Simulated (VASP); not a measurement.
# CSO (R3m) in VASP: further runs

CSO is run at these levels: PBEsol; tasks: single point, relaxation of cell and atoms.

Everything below comes from runs of VASP 6.6.1. Logs are shortened: lines on timing, memory, paths and dates and some standing lists are left out, and cuts for length are marked.

### 1 The cell of the first run

The structure is trigonal, space group R3m (No. 160). The conventional cell has a = 5.598 Å, b = 5.598 Å, c = 5.618 Å, α = 90.00°, β = 90.00°, γ = 120.00°. C (site symmetry 3m) has 1 O at 1.17 Å and 1 S at 1.56 Å within 1.6 Å. Within 2.1 Å of S (site symmetry 3m) lie 1 C at 1.56 Å. O (site symmetry 3m) has 1 C at 1.17 Å within 1.6 Å.

### 2 Single point, PBEsol

The input, INCAR:

```
ALGO = Normal
EDIFF = 1E-6
ENCUT = 600
GGA = PS
GGA_COMPAT = F
ISIF = 2
ISMEAR = 0
LASPH = T
LCHARG = F
LREAL = F
LWAVE = F
NBANDS = 15
NELM = 120
PREC = Accurate
SIGMA = 0.1
```

The input, KPOINTS:

```
k-points
0
Gamma
  6 6 6
```

The input, POSCAR:

```
CSO
1.0
    2.7988362580      1.6159088670      1.8726106357
   -2.7988362580      1.6159088670      1.8726106357
    0.0000000000     -3.2318177339      1.8726106358
C S O
1 1 1
Direct
    0.7999785362      0.7999785362      0.7999785362
    0.5225555981      0.5225555981      0.5225555981
    1.0076658657      1.0076658657      1.0076658657
```

Potentials or basis: VASP PAW PBE potentials, release 64 (C, S, O).

On the command line:

```sh
$ cat potpaw_PBE.64/C/POTCAR potpaw_PBE.64/S/POTCAR potpaw_PBE.64/O/POTCAR > POTCAR
$ mpirun -np 1 vasp_std > vasp.out
```

OUTCAR:

```text
EDIFF = 1E-6
   ENCUT = 600
   GGA = PS
   ISIF = 2
   ISMEAR = 0
   LASPH = T
   LREAL = F
   NELM = 120
   PREC = Accurate

 ion  position               nearest neighbor table
   1  0.800  0.800  0.800-   3 1.17   2 1.56
   2  0.523  0.523  0.523-   1 1.56
   3  0.008  0.008  0.008-   1 1.17

  LATTYP: Found a trigonal (rhomboedric) cell.
 ALAT       =     3.7351461094
 COS(alpha) =    -0.1229742258

  Lattice vectors:

 A1 = (   2.7988362580,   1.6159088670,   1.8726106357)
 A2 = (  -2.7988362580,   1.6159088670,   1.8726106357)
 A3 = (   0.0000000000,  -3.2318177339,   1.8726106358)

Analysis of symmetry for initial positions (statically):
=====================================================================
 Subroutine PRICEL returns:
 Original cell was already a primitive cell.

 Routine SETGRP: Setting up the symmetry group for a
 trigonal (rhombohedral) supercell.

 Subroutine GETGRP returns: Found  6 space group operations
 (whereof  6 operations were pure point group operations)
 out of a pool of 12 trial point group operations.

The static configuration has the point symmetry C_3v.

Analysis of symmetry for dynamics (positions and initial velocities):
=====================================================================
 Subroutine PRICEL returns:
 Original cell was already a primitive cell.

 Routine SETGRP: Setting up the symmetry group for a
 trigonal (rhombohedral) supercell.

 Subroutine GETGRP returns: Found  6 space group operations
 (whereof  6 operations were pure point group operations)
 out of a pool of 12 trial point group operations.

The dynamic configuration has the point symmetry C_3v.

 Subroutine INISYM returns: Found  6 space group operations
 (whereof  6 operations are pure point group operations),
 and found     1 'primitive' translations

----------------------------------------------------------------------------------------

                                     Primitive cell

  volume of cell :      50.8151

  direct lattice vectors                    reciprocal lattice vectors
     2.798836258  1.615908867  1.872610636     0.178645678  0.103141130  0.178004614
    -2.798836258  1.615908867  1.872610636    -0.178645678  0.103141130  0.178004614
     0.000000000 -3.231817734  1.872610636     0.000000000 -0.206282260  0.178004614

  length of vectors
     3.735146109  3.735146109  3.735146109     0.272466536  0.272466536  0.272466536

  position of ions in fractional coordinates (direct lattice)
     0.799978536  0.799978536  0.799978536
     0.522555598  0.522555598  0.522555598
     0.007665866  0.007665866  0.007665866

  ion indices of the primitive-cell ions
   primitive index   ion index
                 1           1
                 2           2
                 3           3

----------------------------------------------------------------------------------------

 KPOINTS: k-points

Automatic generation of k-mesh.
 Grid dimensions read from file:
 generate k-points for:    6    6    6

 Generating k-lattice:

  Cartesian coordinates                     Fractional coordinates (reciprocal lattice)
     0.029774280  0.017190188  0.029667436     0.166666667 -0.000000000  0.000000000
    -0.029774280  0.017190188  0.029667436    -0.000000000  0.166666667  0.000000000
     0.000000000 -0.034380377  0.029667436     0.000000000  0.000000000  0.166666667

  Length of vectors
     0.045411089  0.045411089  0.045411089

  Shift w.r.t. Gamma in fractional coordinates (k-lattice)
     0.000000000  0.000000000  0.000000000

 Subroutine IBZKPT returns following result:
 ===========================================

 Found     32 irreducible k-points:

 Following reciprocal coordinates:
            Coordinates               Weight
  0.000000  0.000000  0.000000      1.000000
  0.166667  0.000000 -0.000000      6.000000
  0.333333  0.000000  0.000000      6.000000
  0.500000  0.000000  0.000000      3.000000
  0.166667  0.166667  0.000000      6.000000
  0.333333  0.166667  0.000000     12.000000
[... 16 lines left out ...]
  0.500000  0.500000  0.166667      6.000000
 -0.333333  0.500000  0.166667     12.000000
 [... further k-points ...]
   k-points           NKPTS =     32   k-points in BZ     NKDIM =     32   number of bands    NBANDS=     15
   number of dos      NEDOS =    301   number of ions     NIONS =      3
   total plane-waves  NPLWV =  27000
   dimension x,y,z NGX =    30 NGY =   30 NGZ =   30
   dimension x,y,z NGXF=    60 NGYF=   60 NGZF=   60
   ions per type =               1   1   1
   NGX,Y,Z   is equivalent  to a cutoff of  13.35, 13.35, 13.35 a.u.
   NGXF,Y,Z  is equivalent  to a cutoff of  26.71, 26.71, 26.71 a.u.
 SYSTEM =  unknown system
   PREC   = accura    normal or accurate (medium, high low for compatibility)
   ISTART =      0    job   : 0-new  1-cont  2-samecut
   ICHARG =      2    charge: 1-file 2-atom 10-const
   ISPIN  =      1    spin polarized calculation?
   LNONCOLLINEAR =      F non collinear calculations
   LSORBIT =      F    spin-orbit coupling
   LASPH  =      T    aspherical Exc in radial PAW
   ENCUT  =  600.0 eV  44.10 Ry    6.64 a.u.   7.46  7.46  7.46*2*pi/ulx,y,z
   NELM   =    120;   NELMIN=  2; NELMDL= -5     # of ELM steps
   EDIFF  = 0.1E-05   stopping-criterion for ELM
   LREAL  =      F    real-space projection
   EDIFFG = 0.1E-04   stopping-criterion for IOM
   NSW    =      0    number of steps for IOM
   IBRION =     -1    ionic relax: 0-MD 1-quasi-New 2-CG
   NFREE  =      0    steps in history (QN), initial steepest desc. (CG)
   ISIF   =      2    stress and relaxation
   ISYM   =      2    0-nonsym 1-usesym 2-fastsym
   POTIM  = 0.5000    time-step for ionic-motion
   TEBEG  =    0.0;   TEEND  =   0.0 temperature during run
   PSTRESS=    0.0 pullay stress
   NELECT =      16.0000    total number of electrons
   NUPDOWN=      -1.0000    fix difference up-down
   EMIN   =  10.00;   EMAX   =-10.00  energy-range for DOS
   EFERMI =   0.00;   METHOD = LEGACY
   ISMEAR =     0;   SIGMA  =   0.10  broadening in eV -4-tet -1-fermi 0-gaus
   EFERMI_NEDOS =   21; number of points for ismear=-14 and -15
   IALGO  =     38    algorithm
   IMIX   =      4    mixing-type and parameters
     AMIX     =   0.40;   BMIX     =  1.00
     AMIX_MAG =   1.60;   BMIX_MAG =  1.00
  volume/ion in A,a.u.               =      16.94       114.31
  Fermi-wavevector in a.u.,A,eV,Ry     =   1.113740  2.104663 16.876893  1.240417
  Thomas-Fermi vector in A             =   2.250328
   LORBIT       =      0    0 simple, 1 ext, 2 COOP (PROOUT), +10 PAW based schemes
   GGA     = PS    functional components
   LHFCALC =     F    Hartree Fock is set to
   AEXX    =    0.0000 exact exchange contribution
   IVDW    =     0    specifies the selected vdW correction
   LEPSILON=     F    determine dielectric tensor
   LRPA    =     F    only Hartree local field effects (RPA)
 non-spin polarized calculation
 Gauss-broadening in eV      SIGMA  =   0.10
  energy-cutoff  :      600.00
  volume of cell :       50.82
 maximum number of plane-waves:      1713
 NGX is ok and might be reduce to    30
   NGX = 15   NGY = 15   NGZ = 15

 number of electron      16.0000006 magnetization

 Free energy of the ion-electron system (eV)
  ---------------------------------------------------
  ext. energy  EPLUGINS =         0.00000000
  ---------------------------------------------------
  free energy    TOTEN  =       -20.48560521 eV

  energy without entropy =      -20.48560521  energy(sigma->0) =      -20.48560521

 E-fermi :   0.4774     XC(G=0):  -8.7630

 val. band max:        0.0138292653   @ k =   0.5000   0.0000   0.0000
 cond. band min:       4.1817262527   @ k =   0.0000   0.0000   0.0000
 fundamental gap:      4.1678969874
 Fermi energy:         0.4773656135

 k-point     1 :       0.0000    0.0000    0.0000
  band No.  band energies     occupation
      1     -21.7369      2.00000
      2     -13.7670      2.00000
      3      -7.0760      2.00000
      4      -4.3560      2.00000
      5      -4.3560      2.00000
      6      -3.9554      2.00000
      7      -0.3901      2.00000
      8      -0.3901      2.00000
      9       4.1817      0.00000
     10       4.1817      0.00000
     11       5.9748      0.00000
     12       9.1374      0.00000
     13      12.4949      0.00000
     14      12.4949      0.00000
     15      14.3396      0.00000

 k-point     2 :       0.1667    0.0000   -0.0000
  band No.  band energies     occupation
      1     -21.7259      2.00000
      2     -13.7555      2.00000
      3      -6.9555      2.00000
      4      -4.6088      2.00000
      5      -4.3613      2.00000
      6      -4.0996      2.00000
      7      -0.5985      2.00000
      8      -0.2938      2.00000
      9       4.2151      0.00000
     10       4.4974      0.00000
     11       6.6374      0.00000
     12       9.0806      0.00000
     13      11.7853      0.00000
     14      12.5374      0.00000
     15      13.9760      0.00000

 k-point     3 :       0.3333    0.0000    0.0000
  band No.  band energies     occupation
      1     -21.7036      2.00000
      2     -13.7325      2.00000
      3      -6.6181      2.00000
      4      -5.2004      2.00000
      5      -4.3711      2.00000
      6      -4.3572      2.00000
      7      -0.9569      2.00000
      8      -0.0923      2.00000
      9       4.2774      0.00000
     10       5.1833      0.00000
     11       7.9351      0.00000
     12       9.0773      0.00000
     13      10.7661      0.00000
     14      12.1089      0.00000
     15      13.3843      0.00000

 k-point     4 :       0.5000    0.0000    0.0000
  band No.  band energies     occupation
      1     -21.6924      2.00000
      2     -13.7211      2.00000
      3      -6.2865      2.00000
      4      -5.6521      2.00000
      5      -4.4755      2.00000
      6      -4.3756      2.00000
      7      -1.1144      2.00000
      8       0.0138      2.00000
      9       4.3054      0.00000
     10       5.5323      0.00000
     11       8.5898      0.00000
     12       9.3054      0.00000
     13      10.3564      0.00000
     14      11.3821      0.00000
     15      13.1481      0.00000
[... 307 lines left out ...]
 k-point    22 :      -0.1667    0.3333    0.1667
  band No.  band energies     occupation
      1     -21.6872      2.00000
      2     -13.6618      2.00000
      3      -6.6460      2.00000
      4      -5.1931      2.00000
      5      -4.6868      2.00000
      6      -4.4515      2.00000
      7      -0.9267      2.00000
      8      -0.2939      2.00000
      9       4.5985      0.00000
     10       5.4320      0.00000
     11       8.0040      0.00000
     12       8.9957      0.00000
     13      10.6627      0.00000
     14      11.8161      0.00000
     15      12.9450      0.00000

 k-point    23 :       0.5000    0.5000    0.1667
  band No.  band energies     occupation
      1     -21.6538      2.00000
      2     -13.4899      2.00000
      3      -6.9978      2.00000
      4      -5.5843      2.00000
      5      -4.7545      2.00000
      6      -4.4200      2.00000
      7      -0.6420      2.00000
      8      -0.5932      2.00000
      9       4.7082      0.00000
     10       5.3968      0.00000
     11       7.0139      0.00000
     12       9.1513      0.00000
     13      11.8492      0.00000
     14      13.0227      0.00000
     15      13.5710      0.00000

 k-point    24 :      -0.3333    0.5000    0.1667
  band No.  band energies     occupation
      1     -21.6616      2.00000
      2     -13.5548      2.00000
      3      -6.6399      2.00000
      4      -5.4321      2.00000
      5      -4.9489      2.00000
      6      -4.5823      2.00000
      7      -0.8973      2.00000
      8      -0.4797      2.00000
      9       4.9164      0.00000
     10       5.6710      0.00000
     11       7.4931      0.00000
     12       9.1713      0.00000
     13      11.3268      0.00000
     14      11.7458      0.00000
     15      13.3444      0.00000

 [... further k-points ...]

------------------------ aborting loop because EDIFF is reached ----------------------------------------

  FORCE on cell =-STRESS in cart. coord.  units (eV):
  Direction    XX          YY          ZZ          XY          YZ          ZX
  --------------------------------------------------------------------------------------
  -------------------------------------------------------------------------------------
  Total        0.8087637      0.8087637      1.1668283      0.0000000      0.0000000      0.0000000
  in kB       25.4999405     25.4999405     36.7895487      0.0000000      0.0000000      0.0000000
  external PRESSURE =      29.2631432 kB  Pullay stress =       0.0000000 kB

 VOLUME and BASIS-vectors are now :
 -----------------------------------------------------------------------------
  energy-cutoff  :      600.00
  volume of cell :       50.82
      direct lattice vectors                 reciprocal lattice vectors
     2.798836258  1.615908867  1.872610636     0.178645678  0.103141130  0.178004614
    -2.798836258  1.615908867  1.872610636    -0.178645678  0.103141130  0.178004614
     0.000000000 -3.231817734  1.872610636     0.000000000 -0.206282260  0.178004614

 POSITION                                       TOTAL-FORCE (eV/Angst)
 -----------------------------------------------------------------------------------
      0.00000      0.00000      4.49414         0.000000     -0.000000     -0.987558
      0.00000      0.00000      2.93563         0.000000      0.000000      0.268567
      0.00000      0.00000      0.04307         0.000000      0.000000      0.718991
 -----------------------------------------------------------------------------------
    total drift:                               -0.000000      0.000000     -0.000428

  FREE ENERGIE OF THE ION-ELECTRON SYSTEM (eV)
  ---------------------------------------------------
  free  energy   TOTEN  =       -20.4856052096 eV

  energy  without entropy=      -20.4856052096  energy(sigma->0) =      -20.48560521
```

It took 28 s on 1 thread of Intel Xeon (Emerald Rapids), shared host; peak memory 0.18 GiB.

What came out:

```
Free energy            : -20.4856 eV
Pressure               : 2.9 GPa
Largest force          : 0.988 eV/Å
Band gap on the k mesh : 4.17 eV (least direct gap 4.29 eV)
```

Forces in eV/Å, atoms in the order of the input:
```
C    0.000  0.000 -0.988
S    0.000  0.000  0.269
O    0.000  0.000  0.719
```

Stress tensor (GPa, compression positive):
```
2.55 0.00 0.00
0.00 2.55 0.00
0.00 0.00 3.68
```

Caveat: this functional lacks dispersion, which holds the molecules together, so the pressure and a relaxed volume are unreliable; the PAW data sets were made with another functional, which shifts forces and pressure a little. A k mesh can miss the band edges.

### 3 Relaxation of cell and atoms, PBEsol, target pressure 2.7 GPa, at which the enthalpy is minimised

The input, INCAR:

```
PREC     = Accurate       # precision mode
ENCUT    = 600            # plane-wave cutoff, eV
EDIFF    = 1E-7           # SCF threshold, eV
ISMEAR   = 0              # smearing method
SIGMA    = 0.01           # smearing width, eV
LREAL    = False          # projectors in reciprocal space
LASPH    = True           # aspherical terms in the spheres
NELM     = 120            # most SCF steps
ALGO     = Normal         # electronic algorithm
ISIF     = 3              # what is computed and relaxed
LWAVE    = False          # write WAVECAR
LCHARG   = False          # write CHGCAR
GGA      = PS             # functional
IBRION   = 2              # ionic algorithm
NSW      = 80             # ionic steps
EDIFFG   = -0.002         # ionic threshold
PSTRESS  = 27.0         
GGA_COMPAT= False        
NELMIN   = 4
```

The input, KPOINTS:

```
Automatic mesh
0
Gamma
  6 6 6
```

POSCAR is that of step 2.

Potentials or basis: VASP PAW PBE potentials, release 64 (C, S, O).

On the command line:

```sh
$ cat potpaw_PBE.64/C/POTCAR potpaw_PBE.64/S/POTCAR potpaw_PBE.64/O/POTCAR > POTCAR
$ mpirun -np 1 vasp_std > vasp.out
```

It took 4.1 min on 1 thread of Intel Xeon 8481C, shared host; peak memory 0.18 GiB.

The run converged. Its results:

```
Free energy                                                : -20.4796 eV
Relaxed volume                                             : 16.73 Å³/atom
Relaxed cell                                               : a = 3.720 Å, b = 3.720 Å, c = 3.720 Å, α = 97.10°, β = 97.10°, γ = 97.10°
Space group after relaxing (to 0.1 Å)                      : R3m (No. 160)
Energy change on relaxing (the run minimises the enthalpy) : +2.0 meV/atom
Ionic steps                                                : 32
Pressure after relaxing                                    : 2.7 GPa
Band gap on the k mesh                                     : 4.15 eV (least direct gap 4.29 eV)
```

Step by step:
| step | energy change (eV) | largest force (eV/Å) | pressure (GPa) | volume (Å³) |
| --- | --- | --- | --- | --- |
| 1 | 0.0000 | 0.9881 | 2.93 | 50.82 |
| 2 | 0.2761 | 7.3520 | -1.81 | 50.99 |
| 3 | -0.0039 | 0.0871 | 2.22 | 50.83 |
| 4 | -0.0039 | 0.0876 | 2.25 | 50.83 |
| 5 | 0.0036 | 0.5526 | 3.81 | 50.55 |
| 6 | -0.0032 | 0.0363 | 2.56 | 50.77 |
| 7 | -0.0017 | 0.0445 | 2.59 | 50.68 |
| 8 | 0.0029 | 0.1161 | 2.74 | 50.40 |
| 9 | 0.0032 | 0.0938 | 2.72 | 50.38 |
| 10 | 0.0042 | 0.0256 | 2.66 | 50.32 |
| 11 | 0.0062 | 0.1109 | 2.56 | 50.20 |
| 12 | 0.0047 | 0.0173 | 2.63 | 50.28 |
| 13 | 0.0049 | 0.0156 | 2.65 | 50.27 |
| 14 | 0.0055 | 0.0193 | 2.68 | 50.24 |
| 15 | 0.0066 | 0.0316 | 2.76 | 50.17 |
| 16 | 0.0058 | 0.0231 | 2.71 | 50.22 |
| 17 | 0.0059 | 0.0117 | 2.72 | 50.21 |
| 18 | 0.0060 | 0.0120 | 2.73 | 50.20 |
| 19 | 0.0060 | 0.0068 | 2.71 | 50.20 |
| 20 | 0.0060 | 0.0036 | 2.70 | 50.20 |
| 21 | 0.0060 | 0.0005 | 2.70 | 50.20 |
| 22 | 0.0060 | 0.0091 | 2.70 | 50.20 |
| 23 | 0.0060 | 0.0134 | 2.70 | 50.20 |
| 24 | 0.0060 | 0.0132 | 2.70 | 50.20 |
| 25 | 0.0061 | 0.0125 | 2.70 | 50.20 |
| 26 | 0.0061 | 0.0112 | 2.71 | 50.20 |
| 27 | 0.0061 | 0.0093 | 2.72 | 50.20 |
| 28 | 0.0061 | 0.0146 | 2.74 | 50.20 |
| 29 | 0.0061 | 0.0115 | 2.73 | 50.20 |
| 30 | 0.0061 | 0.0083 | 2.73 | 50.20 |
| 31 | 0.0060 | 0.0067 | 2.71 | 50.20 |
| 32 | 0.0060 | 0.0017 | 2.70 | 50.20 |

Final structure:
```cif
data_structure
_symmetry_space_group_name_H-M 'P 1'
_symmetry_Int_Tables_number 1
_cell_length_a 3.7205
_cell_length_b 3.7205
_cell_length_c 3.7205
_cell_angle_alpha 97.101
_cell_angle_beta 97.101
_cell_angle_gamma 97.101
_cell_volume 50.20
loop_
_atom_site_label
_atom_site_type_symbol
_atom_site_fract_x
_atom_site_fract_y
_atom_site_fract_z
_atom_site_occupancy
C1 C 0.79917 0.79917 0.79917 1
S1 S 0.52173 0.52173 0.52173 1
O1 O 0.00930 0.00930 0.00930 1
```

Levels at points of the mesh, in eV from the valence-band top:
| k point | band 4 | band 5 | band 6 | band 7 | band 8 | band 9 | band 10 | band 11 | band 12 |
| --- | --- | --- | --- | --- | --- | --- | --- | --- | --- |
| (0.00, 0.00, 0.00) | -4.24 | -4.24 | -3.90 | -0.41 | -0.41 | 4.15 | 4.15 | 6.03 | 9.19 |
| (0.50, 0.00, 0.00) | -5.63 | -4.41 | -4.27 | -1.14 | 0.00 | 4.29 | 5.53 | 8.71 | 9.37 |
| (0.50, 0.50, 0.00) | -5.65 | -4.48 | -4.20 | -0.38 | -0.34 | 4.25 | 5.21 | 6.86 | 9.05 |
| (0.50, 0.50, 0.50) | -5.16 | -5.16 | -5.08 | -1.34 | -1.34 | 5.91 | 5.91 | 7.16 | 10.46 |

Caveat: the cell is relaxed towards a set pressure, so the run minimises the enthalpy, not the energy; this functional lacks dispersion, which holds the molecules together, so the pressure and a relaxed volume are unreliable; the PAW data sets were made with another functional, which shifts forces and pressure a little.
